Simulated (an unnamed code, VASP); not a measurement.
# Cross-check of AlP between VASP and the unnamed code

Aim: how closely do two programs agree when they are given the same cell, functional and k mesh? The cell is taken from a series of runs on this material, whose earlier steps may have relaxed, scaled, displaced or heated it; both programs get it as it stands.

Main program and level: unnamed code; plane waves, with VASP 6.6.1 beside it; LDA.

## (1) The structure

It takes space group R3m (No. 160, trigonal). Conventional cell: a = 3.881 Å, b = 3.881 Å, c = 9.359 Å, α = 90.00°, β = 90.00°, γ = 120.00°. Nearest to Al lie 4 P at 2.35 to 2.37 Å. P has 4 Al at 2.35 to 2.37 Å nearest. Farther neighbours are not listed.

## (2) the unnamed code: zone-centre phonons, LDA

The unnamed code runs on its PAW soft_1 files.

Second derivatives magnify differences that forces hide, and they need a tight electronic threshold.

Contents of input.yaml:

```yaml
crystal:
  lattice:
    - [-0.0282794014, 2.7158391001, 2.7158391001]
    - [2.7158391001, -0.0282794014, 2.7158391001]
    - [2.7158391001, 2.7158391001, -0.0282794014]
  atoms:
    - { symbol: Al, position: [0.0007894521, 0.0007894521, 0.0007894521] }
    - { symbol: P, position: [0.7492105479, 0.7492105479, 0.7492105479] }
kpoints:
  mp_grid: { grid: [12, 12, 12] }
hamiltonian:
  xc: lda
  pseudopotentials: { kind: paw, paw: { folder: soft_1 }, xc_functional: pbe }
scf:
  occupations: { method: fixed }
output:
  eigenvalues: true
phonons:
  method: dfpt
  dielectric: true
  rigid_motions: translations
```

Command:

```bash
dft run input.yaml --threads 4 --pin off --max-ram 10240MiB --backend cpu --events-out ev --progress --plain --runs-dir out
```

Numbers of over 12 decimals in the logs are rounded to 6 here.

The program printed:

```text
Engine: dft, x86_64-unknown-linux-gnu
Pseudopotentials: kind: paw
Pseudopotential: Al, paw, valence charge 3, recommended cutoff 420 eV (normal), soft_1/Al.paw
Pseudopotential: P, paw, valence charge 5, recommended cutoff 420 eV (normal), soft_1/P.paw
Functional definition: SPW92
  exchange = slater_x
  correlation = pw_c
Crystal: 2 atoms, lattice volume = 40.689 Å³
Basis set: ecut = 420 eV, 815 PW (Γ), exchange–correlation on 54×54×54 points (8 copies of the dense FFT grid, shifted against one another)
Bands: 8, of which v1, the nominal top of the filled ones, is band 4 counted from 1 (3 counted from 0)
Symmetry: 6 space group operations
k-points: 476 of 1728 (irreducible under 2 space group operations, time reversal used)
Non-local potential: Al, projectors of the file, l = 0: 2, l = 1: 2, l = 2: 1
Non-local potential: P, projectors of the file, l = 0: 2, l = 1: 2, l = 2: 1
PAW form: soft (Blöchl's): semilocal exchange-correlation on the pseudo side does not see the compensation charge
PAW frozen core: Al, regenerated for the run's functional, and the local potential with it (the file was generated under x = pbe(κ = 0.804, μ = 0.219515), c = pbe(β = 0.066725))
PAW frozen core: P, regenerated for the run's functional, and the local potential with it (the file was generated under x = pbe(κ = 0.804, μ = 0.219515), c = pbe(β = 0.066725))
PAW one-centre angular grid: Al, 110 points (default); XC on 64 Gauss nodes
PAW one-centre angular grid: P, 110 points (default); XC on 64 Gauss nodes
Initial density: superposition of atomic densities (chi_scale 0.1, normalization cell, long waves kept (reshape's long-wave potential 0.00 eV rms))
Initial wavefunctions: pseudopotential atomic-orbital guess
Functional: x = slater, c = lda
SCF iter   1: F=—  HF=-1240.412099 eV  |F-HF|=—  |Δ(HF+E_count)|=         —  Δρ=4.45e-2  dr2=1.06e0  ethr=3.10e-3  ⟨swp⟩=5.4  Hψ=28258  notcnv=0  defer=915
preconditioner: auto → none  [insulator: Δε(μ)=2.083 eV  Ē_g=10.170 eV  n_scr=8 (ndim 8)  ℏωp=16.5 eV  f_vac=0.000  ε∞_Penn≈3.6]
SCF iter   2: F=—  HF=-1240.068050 eV  |F-HF|=—  |Δ(HF+E_count)|=   3.44e-1  Δρ=1.78e-2  dr2=9.09e-2  ethr=3.10e-3  ⟨swp⟩=3.4  Hψ=11061  notcnv=0  defer=893
SCF iter   3: F=—  HF=-1240.039973 eV  |F-HF|=—  |Δ(HF+E_count)|=   2.81e-2  Δρ=5.95e-3  dr2=1.13e-2  ethr=1.14e-3  ⟨swp⟩=2.0  Hψ=4738  notcnv=0  defer=920
SCF iter   4: F=—  HF=-1240.036507 eV  |F-HF|=—  |Δ(HF+E_count)|=   3.47e-3  Δρ=5.12e-4  dr2=1.08e-4  ethr=1.42e-4  ⟨swp⟩=3.0  Hψ=5870  notcnv=0  defer=923
SCF iter   5: F=—  HF=-1240.036481 eV  |F-HF|=—  |Δ(HF+E_count)|=   2.64e-5  Δρ=4.93e-5  dr2=1.19e-6  ethr=1.35e-6  ⟨swp⟩=2.5  Hψ=6545  notcnv=0  defer=928
SCF iter   6: F=—  HF=-1240.036480 eV  |F-HF|=—  |Δ(HF+E_count)|=   3.71e-7  Δρ=1.63e-5  dr2=6.59e-8  ethr=1.49e-8  ⟨swp⟩=2.6  Hψ=6069  notcnv=0  defer=692
SCF iter   7: F=—  HF=-1240.036480 eV  |F-HF|=—  |Δ(HF+E_count)|=   1.37e-8  Δρ=3.88e-6  dr2=4.37e-9  ethr=8.24e-10  ⟨swp⟩=2.3  Hψ=5481  notcnv=0  defer=691
SCF iter   8: F=-1240.036480 eV  HF=-1240.036480 eV  |F-HF|=7.05e-12  |Δ(HF+E_count)|=   1.29e-9  Δρ=1.66e-7  dr2=9.80e-12  ethr=1.25e-12  ⟨swp⟩=10.0  Hψ=36096  notcnv=0
SCF 1 converged in 8 iterations: F = -1240.036480 eV  dr2 = 9.80e-12
  Residual-converged pass: ⟨swp⟩=1.1  Hψ=5751  notcnv=0  max |occ|·‖R‖ = 7.0e-9 eV (tolerance 1.0e-8 eV)  dr2=9.80e-12  dr2_onsite=2.93e-12  max |Δocc| = 0.0e0
  greatest PAW one-centre occupation: 0.770 electrons in one spin orbital (limit 2), on the P atom at site 1 (counted from 0), in its partial waves of l = 0
NSCF: frozen V_eff on 5 k-points
DFPT response loops at Γ: preconditioner auto → none (the input reference at scf.mixing.eps_inf says where Resta's filter doesn't serve); β = 0.50; Broyden in place of MSR1
── the response to a field inside a basis, on 12×12×12 k-points: an SCF that follows is theirs, and a resumed run solves both again ──
Bands: 5, of which v1, the nominal top of the filled ones, is band 4 counted from 1 (3 counted from 0)
k-points: 182 of 1728 (time reversal used)
Initial density: handed on by an earlier stage of this run
Initial wavefunctions: pseudopotential atomic-orbital guess (no wavefunctions were taken with the density)
Eigensolver: Dense (182 Hₖ)
SCF iter   1: F=—  HF=-1240.036135 eV  |F-HF|=—  |Δ(HF+E_count)|=         —  Δρ=4.21e-5  dr2=9.99e-8  ethr=1.00e-1
preconditioner: auto → none  [insulator: Δε(μ)=1.522 eV  Ē_g=7.716 eV  n_scr=8 (ndim 8)  ℏωp=16.5 eV  f_vac=0.000  ε∞_Penn≈5.6]
SCF iter   2: F=-1240.036136 eV  HF=-1240.036136 eV  |F-HF|=4.40e-8  |Δ(HF+E_count)|=   1.30e-7  Δρ=2.12e-5  dr2=2.52e-8  ethr=1.25e-9
SCF 1 converged in 2 iterations: F = -1240.036136 eV  dr2 = 2.52e-8
DFPT response loops at Γ: mixed as the last ones told, above
SCF converged after 8 iterations
Free energy (F): -1240.036480 eV
Harris-Foulkes:  -1240.036480 eV  (|F-HF|=7.05e-12)
Internal energy: -1240.036480 eV  (E = F + TS)
E sigma→0 (E₀):  -1240.036480 eV
Fermi energy:    4.938909 eV
--- Per-component energies (eV) ---
  E_band       = 3.158846
  E_kinetic    = 92.102982
  E_local      = -79.961981  (includes V_loc(G=0)·N_el)
  E_nonlocal   = 44.505106
  E_hartree    = 24.875440
  E_xc         = -109.830833
  E_vxc        = -91.051584  (∫ρ·V_xc dr)
  E_paw        = -974.606677  (= ΣΔE_a)
  E_vpaw       = -12.186569  (= ΣTr[D̂ρ^β])
  E_aug_tail   = -0.000003  (compensation charges beyond the density's cutoff)
  E_ewald      = -237.293582
  E_core_change = 0.173068  (= ΣΔE_core)
  E_smearing   = -0.000000  (= −TS)
  E_closure    = -0.000000  (closes the sum)
  Σ components = -1240.036480   (vs F -1240.036480, Δ=0.00e0)
--- Band table (eV; the first three rows and the last of 476) ---
  k-point 0: bands = ["-6.6525", "4.8130", "4.8130", "4.9389", "7.9407", "9.2666", "9.2666", "9.4771"]
  k-point 1: bands = ["-6.5757", "4.1752", "4.7455", "4.8548", "8.3253", "9.4040", "9.4099", "9.5941"]
  k-point 2: bands = ["-6.3508", "2.9231", "4.5804", "4.6782", "8.3568", "9.7025", "9.8505", "10.3470"]
  k-point 475: bands = ["-4.9051", "-0.6816", "4.0148", "4.0148", "7.3834", "9.5024", "9.5024", "12.8417"]
--- Phonons (Γ-DFPT): 2 representative perturbations + reference, on 476 of 1728 k-points (Σ response iterations 6) ---
  k mesh reduced under 2 symmetry operations, with k and −k counted as one. Each operation leaves every solved perturbation unchanged. A smaller set is not considered because the run solves the response to a homogeneous field
  ASR residual: 1.600e-4 → 0.000e0 eV/Å²; symmetrization residual: 2.472e-7 eV/Å²
  ASR residual per site (eV/Å²): 2.26e-5 1.60e-4
  Γ frequencies (cm⁻¹): 0.00 0.00 0.00 431.04 431.04 435.23
  ε∞ (high-frequency dielectric tensor):
        8.360121    -0.033797    -0.033797
       -0.033797     8.360121    -0.033797
       -0.033797    -0.033797     8.360121
  ε⁰ (static dielectric tensor: ions relaxed, cell fixed):
       10.584742    -0.076451    -0.076451
       -0.076451    10.584742    -0.076451
       -0.076451    -0.076451    10.584742
  ε⁰ − ε∞ (ionic part):
        2.224621    -0.042654    -0.042654
       -0.042654     2.224621    -0.042654
       -0.042654    -0.042654     2.224621
  softest optical mode at Γ: 431.04 cm⁻¹; the repairs (sum rule, projections) moved no ω² at Γ by more than (1.23 cm⁻¹)²
  Born effective charges Z* (e; rows j = field, columns β = displacement):
    site 0:
         2.22687   -0.01433   -0.01433
        -0.01433    2.22687   -0.01433
        -0.01433   -0.01433    2.22687
    site 1:
        -2.22687    0.01433    0.01433
         0.01433   -2.22687    0.01433
         0.01433    0.01433   -2.22687
  Z* charge neutrality: 1.108e-3 e pre-enforcement
  solved inside a basis spanned on kpoints, on 12×12×12 k-points, its susceptibility summed on 16×16×16: ε∞ is read to err by 2.6e-2, Z* by 1.0e-2 e (field_mesh: kpoints solves on kpoints); Z* is corrected for what the basis lacks
  optical modes at Γ without the LO–TO term, one row a degenerate level:
      ω (cm⁻¹)  modes    IR ((D/Å)²/amu)
        431.04      2            16.0725
        435.23      1             7.7310
  optical modes at Γ + LO–TO along q̂ = [1.0000, 0.0000, 0.0000]:
      ω (cm⁻¹)  modes    IR ((D/Å)²/amu)
        431.04      1             8.0362
        433.81      1             7.8403
        486.61      1             7.9270
  optical modes at Γ + LO–TO along q̂ = [0.0000, 1.0000, 0.0000]:
      ω (cm⁻¹)  modes    IR ((D/Å)²/amu)
        431.04      1             8.0362
        433.81      1             7.8403
        486.61      1             7.9270
  optical modes at Γ + LO–TO along q̂ = [0.0000, 0.0000, 1.0000]:
      ω (cm⁻¹)  modes    IR ((D/Å)²/amu)
        431.04      1             8.0362
        433.81      1             7.8403
        486.61      1             7.9270
```

Elapsed: 16 s, on 4 threads of Intel Xeon Platinum 8488C (Sapphire Rapids), shared host; peak memory 0.81 GiB.

(Continued in part 2 of 2.)

[Lines on the potential files, build, host, timing and source positions are cut from VASP's logs without a mark.]

[Logs are printed without paths, hosts, clocks, repeated set-up lines and the standing remarks that a program may print on its own settings, such as how far it seeks lower states.]

[Hosts, paths, dates, database ids (printed as entryN), source tags and the programs' standing remarks are cut or masked in the printed files.]

[VASP runs that did not converge can be left out without a line of their own.]
